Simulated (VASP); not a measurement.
# NaCaGaSi2O7 (P2_1) in VASP: electric field gradients with r2SCAN

Aim: the electric field gradients of NaCaGaSi2O7 with r2SCAN.

Program: VASP 6.6.1. These are calculated values, not measurements. Logs are shortened: lines on timing, memory, paths and dates and some standing lists are left out, and cuts for length are marked.

## 1. The cell of the first run

The structure is monoclinic, space group P2_1 (No. 4). The conventional cell has a = 5.113 Å, b = 7.795 Å, c = 7.818 Å, α = 90.00°, β = 91.58°, γ = 90.00°. Within 3.2 Å of Na (site symmetry 1) lie 8 O at 2.44 to 2.91 Å and 1 Si at 3.08 Å. Ca (site symmetry 1) has 14 O at 2.39 to 4.16 Å and 6 Si at 3.16 to 3.62 Å and 2 Na at 3.56 to 4.01 Å and 4 Ga at 3.80 to 3.96 Å and 2 Ca at 4.19 Å within 4.2 Å. Within 2.4 Å of Ga (site symmetry 1) lie 4 O at 1.84 to 1.87 Å. Si (site symmetry 1) has 4 O at 1.59 to 1.69 Å within 2.1 Å. Si (site symmetry 1) has 4 O at 1.60 to 1.67 Å within 2.1 Å. O (site symmetry 1) has 1 Si at 1.59 Å within 2.1 Å. Within 2.1 Å of O (site symmetry 1) lie 1 Si at 1.60 Å. Within 2.2 Å of O (site symmetry 1) lie 1 Si at 1.67 Å and 1 Ga at 1.87 Å.

## 2. Electric field gradients, r2SCAN

POSCAR reads:

```
NaCaGaSi2O7
1.0
    5.1125900000      0.0000000000      0.0000000000
    0.0000000000      7.7952660000      0.0000000000
   -0.2155010000      0.0000000000      7.8147430000
Na Ca Ga Si O
2 2 2 4 14
Direct
    0.5087420000      0.6636520000      0.9207340000
    0.4912580000      0.1636520000      0.0792660000
    0.5168920000      0.3405850000      0.5983670000
    0.4831080000      0.8405850000      0.4016330000
    0.9977590000      0.5001500000      0.2485750000
    0.0022410000      0.0001500000      0.7514250000
    0.9492280000      0.8592510000      0.1143060000
    0.0507720000      0.3592510000      0.8856940000
    0.9487550000      0.1409040000      0.3957880000
    0.0512450000      0.6409040000      0.6042120000
    0.2607380000      0.8510610000      0.1288250000
    0.7392620000      0.3510610000      0.8711750000
    0.2613290000      0.1406380000      0.4152080000
    0.7386710000      0.6406380000      0.5847920000
    0.2096000000      0.5816170000      0.4297130000
    0.7904000000      0.0816170000      0.5702870000
    0.1848580000      0.4095960000      0.0730000000
    0.8151420000      0.9095960000      0.9270000000
    0.7936140000      0.6828190000      0.1750150000
    0.2063860000      0.1828190000      0.8249850000
    0.8062170000      0.3255600000      0.3474090000
    0.1937830000      0.8255600000      0.6525910000
    0.1755300000      0.5041660000      0.7498950000
    0.8244700000      0.0041660000      0.2501050000
```

INCAR.step1 reads:

```
PREC     = Accurate       # precision mode
ENCUT    = 520            # plane-wave cutoff, eV
ISMEAR   = -1             # smearing method
SIGMA    = 0.02           # smearing width, eV
LREAL    = Auto         
LASPH    = T              # aspherical terms in the spheres
NELM     = 100            # most SCF steps
NBANDS   = 98             # bands
GGA      = PE             # functional
ALGO     = Normal         # electronic algorithm
EDIFF    = 1E-4           # SCF threshold, eV
LWAVE    = T              # write WAVECAR
LCHARG   = F              # write CHGCAR
```

INCAR.step2 reads:

```
PREC     = Accurate       # precision mode
ENCUT    = 520            # plane-wave cutoff, eV
EDIFF    = 1E-8           # SCF threshold, eV
ISMEAR   = -1             # smearing method
SIGMA    = 0.02           # smearing width, eV
LREAL    = Auto         
LASPH    = T              # aspherical terms in the spheres
NELM     = 100            # most SCF steps
ALGO     = Normal         # electronic algorithm
ISIF     = 2              # what is computed and relaxed
LWAVE    = F              # write WAVECAR
LCHARG   = F              # write CHGCAR
METAGGA  = R2SCAN         # meta-GGA
LMIXTAU  = T            
LEFG     = T            
NBANDS   = 98             # bands
ISTART   = 1
```

KPOINTS reads:

```
regular mesh
0
Gamma
  4 3 3
```

Potentials or basis: VASP PAW PBE potentials, release 64 (Na_pv, Ca_sv, Ga_d, Si, O).

Run with:

```
> cat potpaw_PBE.64/Na_pv/POTCAR potpaw_PBE.64/Ca_sv/POTCAR potpaw_PBE.64/Ga_d/POTCAR potpaw_PBE.64/Si/POTCAR potpaw_PBE.64/O/POTCAR > POTCAR
> cp INCAR.step1 INCAR
> mpirun -np 1 vasp_std > vasp.out
> cp INCAR.step2 INCAR
> mpirun -np 1 vasp_std > vasp.out
```

OUTCAR:

```text
PREC = Accurate
   ENCUT = 520
   EDIFF = 1E-8
   ISMEAR = -1
   LREAL = Auto
   LASPH = T
   NELM = 100
   ISIF = 2
   METAGGA = R2SCAN
   ISTART = 1

 ion  position               nearest neighbor table
   1  0.509  0.664  0.921-
   2  0.491  0.164  0.079-
   3  0.517  0.341  0.598-  12 2.39  13 2.47  16 2.47  23 2.49  21 2.49
   4  0.483  0.841  0.402-  11 2.39  14 2.47  15 2.47  24 2.49  22 2.49
   5  0.998  0.500  0.249-  17 1.84  19 1.85  21 1.86  15 1.87  10 2.99   7 3.00
   6  0.002  0.000  0.751-  18 1.84  20 1.85  22 1.86  16 1.87   9 2.99   8 3.00
   7  0.949  0.859  0.114-  11 1.59  18 1.65  19 1.66  24 1.69   5 3.00   9 3.11
   8  0.051  0.359  0.886-  12 1.59  17 1.65  20 1.66  23 1.69   6 3.00  10 3.11
   9  0.949  0.141  0.396-  13 1.60  21 1.65  16 1.67  24 1.67   6 2.99   7 3.11
  10  0.051  0.641  0.604-  14 1.60  22 1.65  15 1.67  23 1.67   5 2.99   8 3.11
  11  0.261  0.851  0.129-   7 1.59   4 2.39
  12  0.739  0.351  0.871-   8 1.59   3 2.39
  13  0.261  0.141  0.415-   9 1.60   3 2.47
  14  0.739  0.641  0.585-  10 1.60   4 2.47
  15  0.210  0.582  0.430-  10 1.67   5 1.87   4 2.47
  16  0.790  0.082  0.570-   9 1.67   6 1.87   3 2.47
  17  0.185  0.410  0.073-   8 1.65   5 1.84
  18  0.815  0.910  0.927-   7 1.65   6 1.84
  19  0.794  0.683  0.175-   7 1.66   5 1.85
  20  0.206  0.183  0.825-   8 1.66   6 1.85
  21  0.806  0.326  0.347-   9 1.65   5 1.86   3 2.49
  22  0.194  0.826  0.653-  10 1.65   6 1.86   4 2.49
  23  0.176  0.504  0.750-  10 1.67   8 1.69   3 2.49
  24  0.824  0.004  0.250-   9 1.67   7 1.69   4 2.49

  LATTYP: Found a simple monoclinic cell.
 ALAT       =     5.1125900000
 B/A-ratio  =     1.5247195648
 C/A-ratio  =     1.5291102525
 COS(beta)  =    -0.0275657316

  Lattice vectors:

 A1 = (   5.1125900000,   0.0000000000,   0.0000000000)
 A2 = (   0.0000000000,   7.7952660000,   0.0000000000)
 A3 = (  -0.2155010000,   0.0000000000,   7.8147430000)

Analysis of symmetry for initial positions (statically):
=====================================================================
 Subroutine PRICEL returns:
 Original cell was already a primitive cell.

 Routine SETGRP: Setting up the symmetry group for a
 simple monoclinic supercell.

 Subroutine GETGRP returns: Found  2 space group operations
[... 1539 lines left out ...]

  FORCE on cell =-STRESS in cart. coord.  units (eV):
  Direction    XX          YY          ZZ          XY          YZ          ZX
  --------------------------------------------------------------------------------------
  -------------------------------------------------------------------------------------
  Total       -8.2340919     -7.9578400     -8.0639907      0.0000000      0.0000000      0.0596152
  in kB      -42.3584135    -40.9372983    -41.4833664      0.0000000      0.0000000      0.3066768
  external PRESSURE =     -41.5930261 kB  Pullay stress =       0.0000000 kB

 VOLUME and BASIS-vectors are now :
 -----------------------------------------------------------------------------
  energy-cutoff  :      520.00
  volume of cell :      311.45
      direct lattice vectors                 reciprocal lattice vectors
     5.112590000  0.000000000  0.000000000     0.195595579  0.000000000  0.005393785
     0.000000000  7.795266000  0.000000000     0.000000000  0.128282986  0.000000000
    -0.215501000  0.000000000  7.814743000     0.000000000  0.000000000  0.127963261

 POSITION                                       TOTAL-FORCE (eV/Angst)
 -----------------------------------------------------------------------------------
      2.40257      5.17334      7.19530        -0.053363      0.031662      0.077172
      2.49452      1.27571      0.61944         0.053363      0.031662     -0.077172
      2.51371      2.65495      4.67608        -0.058923      0.022301     -0.096219
      2.38338      6.55258      3.13866         0.058923      0.022301      0.096219
      5.04756      3.89880      1.94255        -0.030312      0.001143      0.087465
     -0.15048      0.00117      5.87219         0.030312      0.001143     -0.087465
[... 16 lines left out ...]
      0.73581      3.93011      5.86024        -0.371040     -0.006177      0.003805
      4.16128      0.03248      1.95451         0.371040     -0.006177     -0.003805
 -----------------------------------------------------------------------------------
    total drift:                               -0.000001     -0.003797      0.000007

  FREE ENERGIE OF THE ION-ELECTRON SYSTEM (eV)
  ---------------------------------------------------
  free  energy   TOTEN  =      -230.9457007936 eV

  energy  without entropy=     -230.9457007936  energy(sigma->0) =     -230.94570079

 Electric field gradients (V/A^2)
---------------------------------------------------------------------
 ion       V_xx      V_yy      V_zz      V_xy      V_xz      V_yz
---------------------------------------------------------------------
   1       1.628    -0.609    -1.019    -2.626    -2.828    -4.740
   2       1.628    -0.609    -1.019     2.626    -2.828     4.740
   3       9.989     1.396   -11.385     0.046    -5.580   -15.709
   4       9.989     1.396   -11.385    -0.046    -5.580    15.709
   5      41.250   -20.495   -20.755    13.637     9.734    -0.426
   6      41.250   -20.495   -20.755   -13.637     9.734     0.426
[... 16 lines left out ...]
  23     -20.845     9.402    11.442    -1.921    -0.489   -58.327
  24     -20.845     9.402    11.442     1.921    -0.489    58.327
---------------------------------------------------------------------

 Electric field gradients after diagonalization (V/A^2)
 (convention: |V_zz| > |V_xx| > |V_yy|)
----------------------------------------------------------------------
 ion       V_xx      V_yy      V_zz     asymmetry (V_yy - V_xx)/ V_zz
----------------------------------------------------------------------
   1       3.935     3.303    -7.237       0.087
   2       3.935     3.303    -7.237       0.087
   3      14.497     8.113   -22.610       0.282
   4      14.497     8.113   -22.610       0.282
   5     -25.223   -20.251    45.474       0.109
   6     -25.223   -20.251    45.474       0.109
[... 16 lines left out ...]
  23     -48.021   -20.748    68.769       0.397
  24     -48.021   -20.748    68.769       0.397
----------------------------------------------------------------------

           NMR quadrupolar parameters

 Cq : quadrupolar parameter    Cq=e*Q*V_zz/h
 eta: asymmetry parameters     (V_yy - V_xx)/ V_zz
 Q  : nuclear electric quadrupole moment in mb (millibarn)
----------------------------------------------------------------------
 ion       Cq(MHz)       eta       Q (mb)
----------------------------------------------------------------------
   1      -0.017       0.087       1.000
   2      -0.017       0.087       1.000
   3      -0.055       0.282       1.000
   4      -0.055       0.282       1.000
   5       0.110       0.109       1.000
   6       0.110       0.109       1.000
[... 16 lines left out ...]
  23       0.166       0.397       1.000
  24       0.166       0.397       1.000
----------------------------------------------------------------------
```

OUTCAR.step1:

```text
PREC = Accurate
   ENCUT = 520
   ISMEAR = -1
   LREAL = Auto
   LASPH = T
   NELM = 100
[... 1613 lines left out ...]
      5.04756      3.89880      1.94255        -0.004072      0.005117      0.025612
     -0.15048      0.00117      5.87219         0.004072      0.005117     -0.025612
[... 16 lines left out ...]
      0.73581      3.93011      5.86024        -0.056905     -0.000125      0.033994
      4.16128      0.03248      1.95451         0.056905     -0.000125     -0.033994
 -----------------------------------------------------------------------------------
    total drift:                               -0.000001      0.019456      0.000007

  FREE ENERGIE OF THE ION-ELECTRON SYSTEM (eV)
  ---------------------------------------------------
  free  energy   TOTEN  =      -165.9082143540 eV

  energy  without entropy=     -165.9082143540  energy(sigma->0) =     -165.90821435
```

OSZICAR.step1:

```text
N       E                     dE             d eps       ncg     rms          rms(c)
DAV:   1     0.237965046716E+04    0.23797E+04   -0.71823E+04  3012   0.199E+03
DAV:   2     0.295373509873E+03   -0.20843E+04   -0.19593E+04  3144   0.634E+02
DAV:   3    -0.149181380590E+03   -0.44455E+03   -0.43101E+03  3190   0.240E+02
DAV:   4    -0.186937612630E+03   -0.37756E+02   -0.37457E+02  3920   0.786E+01
DAV:   5    -0.188675312776E+03   -0.17377E+01   -0.17331E+01  4328   0.153E+01    0.336E+01
DAV:   6    -0.165271439337E+03    0.23404E+02   -0.10565E+02  4552   0.612E+01    0.134E+01
DAV:   7    -0.165966221197E+03   -0.69478E+00   -0.10961E+01  3368   0.116E+01    0.733E+00
DAV:   8    -0.165941778452E+03    0.24443E-01   -0.20022E+00  4232   0.564E+00    0.200E+00
DAV:   9    -0.165893964678E+03    0.47814E-01   -0.43917E-01  4072   0.300E+00    0.651E-01
DAV:  10    -0.165905387288E+03   -0.11423E-01   -0.88591E-02  3840   0.112E+00    0.347E-01
DAV:  11    -0.165907091916E+03   -0.17046E-02   -0.91840E-03  4032   0.426E-01    0.216E-01
DAV:  12    -0.165908174021E+03   -0.10821E-02   -0.44414E-03  3688   0.291E-01    0.629E-02
DAV:  13    -0.165908214354E+03   -0.40333E-04   -0.45930E-04  2968   0.112E-01
   1 F= -.16590821E+03 E0= -.16590821E+03  d E =-.424824E-13
```

Wall time 44 min (1 thread of Intel Xeon Platinum 8488C (Sapphire Rapids), shared host); peak memory 0.58 GiB.

What came out:

```yaml
Free_energy: -230.9457 eV
Pressure: -4.2 GPa
Largest_force: 0.536 eV/Å
Band_gap_on_the_k_mesh: 4.74 eV (least direct gap 5.01 eV)
Largest_electric_field_gradient_by_atom: Na -7.2; Ca -22.6; Ga +45.5; Si -38.3, -36.8 (each value once); O +37.8, +40.6, +57.7, +71.0, +64.9, +62.4, +68.8 (each value once) V/Å²
```

Forces on the atoms (eV/Å):
```
Na  -0.053  0.032  0.077
Na   0.053  0.032 -0.077
Ca  -0.059  0.022 -0.096
Ca   0.059  0.022  0.096
Ga  -0.030  0.001  0.087
Ga   0.030  0.001 -0.087
Si  -0.255  0.007 -0.052
Si   0.255  0.007  0.052
Si  -0.178  0.003 -0.017
Si   0.178  0.003  0.017
O   -0.375  0.045  0.026
O    0.375  0.045 -0.026
O   -0.533 -0.036 -0.036
O    0.533 -0.036  0.036
O   -0.317 -0.015  0.191
O    0.317 -0.015 -0.191
O   -0.324 -0.067 -0.272
O    0.324 -0.067  0.272
O    0.335  0.217 -0.044
O   -0.335  0.217  0.044
O    0.283 -0.204  0.070
O   -0.283 -0.204 -0.070
O   -0.371 -0.006  0.004
O    0.371 -0.006 -0.004
```

Stress tensor (GPa, compression positive):
```
-4.24  0.00  0.03
 0.00 -4.09  0.00
 0.03  0.00 -4.15
```

Electric field gradients, principal values (V/Å²):
```
 atom    least   middle  greatest (by size)
 1 Na    3.303    3.935              -7.237
 2 Na    3.303    3.935              -7.237
 3 Ca    8.113   14.497             -22.610
 4 Ca    8.113   14.497             -22.610
 5 Ga  -20.251  -25.223              45.474
 6 Ga  -20.251  -25.223              45.474
 7 Si    4.256   34.059             -38.315
 8 Si    4.256   34.059             -38.315
 9 Si   10.480   26.291             -36.771
10 Si   10.480   26.291             -36.771
 11 O  -16.906  -20.846              37.752
 12 O  -16.906  -20.846              37.752
 13 O  -13.302  -27.346              40.648
 14 O  -13.302  -27.346              40.648
 15 O   -7.532  -50.205              57.737
 16 O   -7.532  -50.205              57.737
 17 O  -13.546  -57.416              70.962
 18 O  -13.546  -57.416              70.962
 19 O   -8.274  -56.673              64.948
 20 O   -8.274  -56.673              64.948
 21 O   -6.943  -55.450              62.392
 22 O   -6.943  -55.450              62.392
 23 O  -20.748  -48.021              68.769
 24 O  -20.748  -48.021              68.769
```

Caveat: the cell stands under tension; without QUAD_EFG the Cq values of the log hold for a quadrupole moment of 1 mb, not for the nuclei; the PAW data sets were made with another functional, which shifts forces and pressure a little; an odd mesh through Γ misses points on the zone boundary, where band edges can lie.
